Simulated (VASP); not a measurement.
# EuMg2Bi2 (P-3m1) in VASP: single point with PBEsol

Aim: the single point of EuMg2Bi2 with PBEsol.

All numbers are computed with VASP 6.6.1; they aren't measurements. Logs are shortened: lines on timing, memory, paths and dates and some standing lists are left out, and cuts for length are marked.

### 1 The cell of the first run

The structure is trigonal, space group P-3m1 (No. 164). The conventional cell has a = 4.772 Å, b = 4.772 Å, c = 7.666 Å, α = 90.00°, β = 90.00°, γ = 120.00°. Eu (site symmetry -3m) has 6 Bi at 3.32 Å and 6 Mg at 3.95 Å within 4.4 Å. Mg (site symmetry 3m) has 4 Bi at 2.92 to 2.97 Å and 3 Mg at 3.40 Å within 3.8 Å. Bi (site symmetry 3m) has 4 Mg at 2.92 to 2.97 Å and 3 Eu at 3.32 Å within 3.8 Å.

### 2 Single point, PBEsol, collinear spin, ferromagnetic start

INCAR reads:

```
SYSTEM = EuMg2Bi2
PREC     = Accurate       ! precision mode
ENCUT    = 600            ! plane-wave cutoff, eV
EDIFF    = 1E-6           ! SCF threshold, eV
ISMEAR   = 1              ! smearing method
SIGMA    = 0.05           ! smearing width, eV
LREAL    = .False.        ! projectors in reciprocal space
LASPH    = .True.         ! aspherical terms in the spheres
NELM     = 200            ! most SCF steps
ALGO     = Normal         ! electronic algorithm
ISIF     = 2              ! what is computed and relaxed
LWAVE    = .False.        ! write WAVECAR
LCHARG   = .True.         ! write CHGCAR
ISPIN    = 2              ! spin polarisation
MAGMOM   = 7.57 0 0 0 0   ! initial moments
LORBIT   = 11             ! projections on sites
LMAXMIX  = 6              ! l up to which the mixer works
GGA      = PS             ! functional
LVHAR    = .True.       
NBANDS   = 38             ! bands
GGA_COMPAT= .False.      
KPAR     = 4
```

KPOINTS reads:

```
regular mesh
0
Gamma
  11 11 5
  0 0 0
```

POSCAR reads:

```
EuMg2Bi2
1.0
    4.7721706477      0.0000000000      0.0000000000
   -2.3860853238      4.1328210121      0.0000000000
    0.0000000000      0.0000000000      7.6660829238
Eu Mg Bi
1 2 2
Direct
    0.0000000000      0.0000000000      0.0000000000
    0.6666666667      0.3333333333      0.6303316725
    0.3333333333      0.6666666667      0.3696683275
    0.6666666667      0.3333333333      0.2425002168
    0.3333333333      0.6666666667      0.7574997832
```

Potentials or basis: VASP PAW PBE potentials, release 64 (Eu, Mg, Bi_d).

Started as:

```
$ cat potpaw_PBE.64/Eu/POTCAR potpaw_PBE.64/Mg/POTCAR potpaw_PBE.64/Bi_d/POTCAR > POTCAR
$ mpirun -np 4 vasp_std > vasp.out
```

OUTCAR:

```text
SYSTEM = EuMg2Bi2
   PREC = Accurate
   ENCUT = 600
   EDIFF = 1E-6
   ISMEAR = 1
   LREAL = .False.
   LASPH = .True.
   NELM = 200
   ISIF = 2
   ISPIN = 2
   LORBIT = 11
   GGA = PS

 ion  position               nearest neighbor table
   1  0.000  0.000  0.000-   4 3.32   5 3.32   5 3.32   4 3.32   4 3.32   5 3.32
   2  0.667  0.333  0.630-   5 2.92   5 2.92   5 2.92   4 2.97   3 3.40   3 3.40   3 3.40
   3  0.333  0.667  0.370-   4 2.92   4 2.92   4 2.92   5 2.97   2 3.40   2 3.40   2 3.40
   4  0.667  0.333  0.243-   3 2.92   3 2.92   3 2.92   2 2.97   1 3.32   1 3.32   1 3.32
   5  0.333  0.667  0.757-   2 2.92   2 2.92   2 2.92   3 2.97   1 3.32   1 3.32   1 3.32

  LATTYP: Found a hexagonal cell.
 ALAT       =     4.7721706477
 C/A-ratio  =     1.6064142483

  Lattice vectors:

 A1 = (   4.7721706477,   0.0000000000,   0.0000000000)
 A2 = (  -2.3860853238,   4.1328210121,   0.0000000000)
 A3 = (   0.0000000000,   0.0000000000,   7.6660829238)

Analysis of symmetry for initial positions (statically):
=====================================================================
 Subroutine PRICEL returns:
 Original cell was already a primitive cell.

 Routine SETGRP: Setting up the symmetry group for a
 hexagonal supercell.

 Subroutine GETGRP returns: Found 12 space group operations
 (whereof 12 operations were pure point group operations)
 out of a pool of 24 trial point group operations.

The static configuration has the point symmetry D_3d.

Analysis of symmetry for dynamics (positions and initial velocities):
=====================================================================
 Subroutine PRICEL returns:
 Original cell was already a primitive cell.

 Routine SETGRP: Setting up the symmetry group for a
 hexagonal supercell.

 Subroutine GETGRP returns: Found 12 space group operations
 (whereof 12 operations were pure point group operations)
 out of a pool of 24 trial point group operations.

The dynamic configuration has the point symmetry D_3d.

Analysis of structural, dynamic, and magnetic symmetry:
=====================================================================
 Subroutine PRICEL returns:
 Original cell was already a primitive cell.

 Routine SETGRP: Setting up the symmetry group for a
 hexagonal supercell.

 Subroutine GETGRP returns: Found 12 space group operations
 (whereof 12 operations were pure point group operations)
 out of a pool of 24 trial point group operations.

The overall configuration has the point symmetry D_3d.

 Subroutine INISYM returns: Found 12 space group operations
 (whereof 12 operations are pure point group operations),
 and found     1 'primitive' translations

----------------------------------------------------------------------------------------

                                     Primitive cell

  volume of cell :     151.1945

  direct lattice vectors                    reciprocal lattice vectors
     4.772170648  0.000000000  0.000000000     0.209548248  0.120982738  0.000000000
    -2.386085324  4.132821012  0.000000000     0.000000000  0.241965475  0.000000000
     0.000000000  0.000000000  7.666082924     0.000000000  0.000000000  0.130444715

  length of vectors
     4.772170648  4.772170648  7.666082924     0.241965475  0.241965475  0.130444715

  position of ions in fractional coordinates (direct lattice)
     0.000000000  0.000000000  0.000000000
     0.666666667  0.333333333  0.630331672
     0.333333333  0.666666667  0.369668328
     0.666666667  0.333333333  0.242500217
     0.333333333  0.666666667  0.757499783

  ion indices of the primitive-cell ions
   primitive index   ion index
                 1           1
                 2           2
                 3           3
                 4           4
                 5           5

[... 23 lines left out ...]

 Found     68 irreducible k-points:

 Following reciprocal coordinates:
            Coordinates               Weight
  0.000000  0.000000  0.000000      1.000000
  0.090909 -0.000000  0.000000      6.000000
  0.181818  0.000000  0.000000      6.000000
  0.272727  0.000000  0.000000      6.000000
  0.363636  0.000000  0.000000      6.000000
  0.454545  0.000000  0.000000      6.000000
[... 16 lines left out ...]
  0.000000  0.272727  0.200000      6.000000
  0.363636  0.000000  0.200000      6.000000
 [... further k-points ...]
   k-points           NKPTS =     68   k-points in BZ     NKDIM =     68   number of bands    NBANDS=     38
   number of dos      NEDOS =    301   number of ions     NIONS =      5
   total plane-waves  NPLWV = 102400
   dimension x,y,z NGX =    40 NGY =   40 NGZ =   64
   dimension x,y,z NGXF=    80 NGYF=   80 NGZF=  128
   ions per type =               1   2   2
   NGX,Y,Z   is equivalent  to a cutoff of  13.93, 13.93, 13.88 a.u.
   NGXF,Y,Z  is equivalent  to a cutoff of  27.87, 27.87, 27.76 a.u.
 SYSTEM =  EuMg2Bi2
   PREC   = accura    normal or accurate (medium, high low for compatibility)
   ISTART =      0    job   : 0-new  1-cont  2-samecut
   ICHARG =      2    charge: 1-file 2-atom 10-const
   ISPIN  =      2    spin polarized calculation?
   LNONCOLLINEAR =      F non collinear calculations
   LSORBIT =      F    spin-orbit coupling
   LASPH  =      T    aspherical Exc in radial PAW
   ENCUT  =  600.0 eV  44.10 Ry    6.64 a.u.   9.53  9.53 15.31*2*pi/ulx,y,z
   NELM   =    200;   NELMIN=  2; NELMDL= -5     # of ELM steps
   EDIFF  = 0.1E-05   stopping-criterion for ELM
   LREAL  =      F    real-space projection
   EDIFFG = 0.1E-04   stopping-criterion for IOM
   NSW    =      0    number of steps for IOM
   IBRION =     -1    ionic relax: 0-MD 1-quasi-New 2-CG
   NFREE  =      0    steps in history (QN), initial steepest desc. (CG)
   ISIF   =      2    stress and relaxation
   ISYM   =      2    0-nonsym 1-usesym 2-fastsym
   POTIM  = 0.5000    time-step for ionic-motion
   TEBEG  =    0.0;   TEEND  =   0.0 temperature during run
   PSTRESS=    0.0 pullay stress
   NELECT =      51.0000    total number of electrons
   NUPDOWN=      -1.0000    fix difference up-down
   EMIN   =  10.00;   EMAX   =-10.00  energy-range for DOS
   EFERMI =   0.00;   METHOD = LEGACY
   ISMEAR =     1;   SIGMA  =   0.05  broadening in eV -4-tet -1-fermi 0-gaus
   EFERMI_NEDOS =   21; number of points for ismear=-14 and -15
   IALGO  =     38    algorithm
   IMIX   =      4    mixing-type and parameters
     AMIX     =   0.40;   BMIX     =  1.00
     AMIX_MAG =   1.60;   BMIX_MAG =  1.00
  volume/ion in A,a.u.               =      30.24       204.06
  Fermi-wavevector in a.u.,A,eV,Ry     =   1.139601  2.153534 17.669760  1.298691
  Thomas-Fermi vector in A             =   2.276304
   LORBIT       =     11    0 simple, 1 ext, 2 COOP (PROOUT), +10 PAW based schemes
   GGA     = PS    functional components
   LHFCALC =     F    Hartree Fock is set to
   AEXX    =    0.0000 exact exchange contribution
   IVDW    =     0    specifies the selected vdW correction
   LEPSILON=     F    determine dielectric tensor
   LRPA    =     F    only Hartree local field effects (RPA)
 spin polarized calculation
 Methfessel and Paxton  Order N= 1 SIGMA  =   0.05
  energy-cutoff  :      600.00
  volume of cell :      151.19
 maximum number of plane-waves:      5095
 NGX is ok and might be reduce to    40
   NGX = 19   NGY = 19   NGZ = 31

 number of electron      51.0000008 magnetization       7.0001120

 Free energy of the ion-electron system (eV)
  ---------------------------------------------------
  ext. energy  EPLUGINS =         0.00000000
  ---------------------------------------------------
  free energy    TOTEN  =       -26.69944229 eV

  energy without entropy =      -26.69949191  energy(sigma->0) =      -26.69945883

 E-fermi :   4.6551     XC(G=0):  -9.2267

 val. band max:        4.6343137689   @ k =   0.0909   0.0909   0.0000
 cond. band min:       4.6666644113   @ k =   0.0909  -0.0000   0.0000
 fundamental gap:      0.0323506425
 Fermi energy:         4.6551085333

 spin component 1

 k-point     1 :       0.0000    0.0000    0.0000
  band No.  band energies     occupation
      1     -36.9339      1.00000
      2     -17.8675      1.00000
      3     -17.8675      1.00000
      4     -17.8525      1.00000
      5     -17.8525      1.00000
      6     -17.8315      1.00000
[... 949 lines left out ...]
     36       7.6189      0.00000
     37       9.5357      0.00000

 [... further k-points ...]

 spin component 2

 k-point     1 :       0.0000    0.0000    0.0000
  band No.  band energies     occupation
      1     -33.8476      1.00000
      2     -17.8637      1.00000
      3     -17.8637      1.00000
      4     -17.8578      1.00000
      5     -17.8578      1.00000
      6     -17.8361      1.00000
[... 949 lines left out ...]
     36       9.1950      0.00000
     37       9.9819      0.00000

 [... further k-points ...]

 [bands above 37 left out]

------------------------ aborting loop because EDIFF is reached ----------------------------------------

  FORCE on cell =-STRESS in cart. coord.  units (eV):
  Direction    XX          YY          ZZ          XY          YZ          ZX
  --------------------------------------------------------------------------------------
  -------------------------------------------------------------------------------------
  Total       -0.1022903     -0.1022903     -0.1032956     -0.0000000      0.0000000     -0.0000000
  in kB       -1.0839497     -1.0839497     -1.0946027     -0.0000000      0.0000000     -0.0000000
  external PRESSURE =      -1.0875007 kB  Pullay stress =       0.0000000 kB

 VOLUME and BASIS-vectors are now :
 -----------------------------------------------------------------------------
  energy-cutoff  :      600.00
  volume of cell :      151.19
      direct lattice vectors                 reciprocal lattice vectors
     4.772170648  0.000000000  0.000000000     0.209548248  0.120982738  0.000000000
    -2.386085324  4.132821012  0.000000000     0.000000000  0.241965475  0.000000000
     0.000000000  0.000000000  7.666082924     0.000000000  0.000000000  0.130444715

 POSITION                                       TOTAL-FORCE (eV/Angst)
 -----------------------------------------------------------------------------------
      0.00000      0.00000      0.00000         0.000000      0.000000      0.000000
      2.38609      1.37761      4.83217         0.000000      0.000000      0.006335
     -0.00000      2.75521      2.83391         0.000000     -0.000000     -0.006335
      2.38609      1.37761      1.85903        -0.000000     -0.000000     -0.002375
     -0.00000      2.75521      5.80706        -0.000000      0.000000      0.002375
 -----------------------------------------------------------------------------------
    total drift:                               -0.000000     -0.000000      0.000000

  FREE ENERGIE OF THE ION-ELECTRON SYSTEM (eV)
  ---------------------------------------------------
  free  energy   TOTEN  =       -26.6994422862 eV

  energy  without entropy=      -26.6994919101  energy(sigma->0) =      -26.69945883

 total charge

# of ion       s       p       d       f       tot
--------------------------------------------------
    1        2.031   5.716   0.298   6.699  14.744
    2        0.181   0.126   0.019   0.000   0.325
    3        0.181   0.126   0.019   0.000   0.325
    4        1.427   1.736   9.880   0.000  13.043
    5        1.427   1.736   9.880   0.000  13.043
--------------------------------------------------
tot          5.246   9.439  20.096   6.699  41.481

 magnetization (x)

# of ion       s       p       d       f       tot
--------------------------------------------------
    1       -0.009  -0.100   0.072   6.678   6.641
    2        0.000  -0.001   0.000   0.000  -0.001
    3        0.000  -0.001   0.000   0.000  -0.001
    4       -0.003  -0.028   0.004   0.000  -0.027
    5       -0.003  -0.028   0.004   0.000  -0.027
--------------------------------------------------
tot         -0.014  -0.160   0.080   6.678   6.584
```

Run time: 8.4 min. Hardware: 4 MPI ranks of Intel Xeon Platinum 8259CL at 2.50GHz (Skylake/Cascade Lake), shared host; peak memory 0.96 GiB.

Results:

```yaml
Free_energy: -26.6994 eV
Pressure: -0.1 GPa
Largest_force: 0.006 eV/Å
Band_gap_on_the_k_mesh: zero (filled and empty bands overlap)
Net_moment: 7.00 μB per cell
Site_moments: Eu +6.64; Mg -0.00; Bi -0.03 μB
Valence_electrons_inside_the_program's_atomic_spheres: Eu 14.74; Mg 0.33; Bi 13.04
```

Forces on the atoms (eV/Å):
```
Eu   0.000  0.000  0.000
Mg   0.000  0.000  0.006
Mg   0.000  0.000 -0.006
Bi   0.000  0.000 -0.002
Bi   0.000  0.000  0.002
```

Levels at points of the mesh, in eV from the Fermi level:
Spin up:
| k point | band 27 | band 28 | band 29 | band 30 | band 31 | band 32 |
| --- | --- | --- | --- | --- | --- | --- |
| (0.00, 0.00, 0.00) | -0.14 | 0.11 | 0.11 | 0.14 | 0.47 | 1.18 |
Spin down:
```
           k point  band 20  band 21  band 22  band 23  band 24  band 25
(0.00, 0.00, 0.00)    -0.71    -0.71    -0.61     0.04     0.39     1.72
```

Caveat: the PAW data sets were made with another functional, which shifts forces and pressure a little; spin-orbit coupling is left out, which moves the levels of the heavy elements; semilocal functionals describe open f shells poorly, which spoils levels, moments and volumes. The state reached can hang on the start; a lower one may exist.

The gap in the log of VASP goes by the Fermi energy; the results here count the filled bands.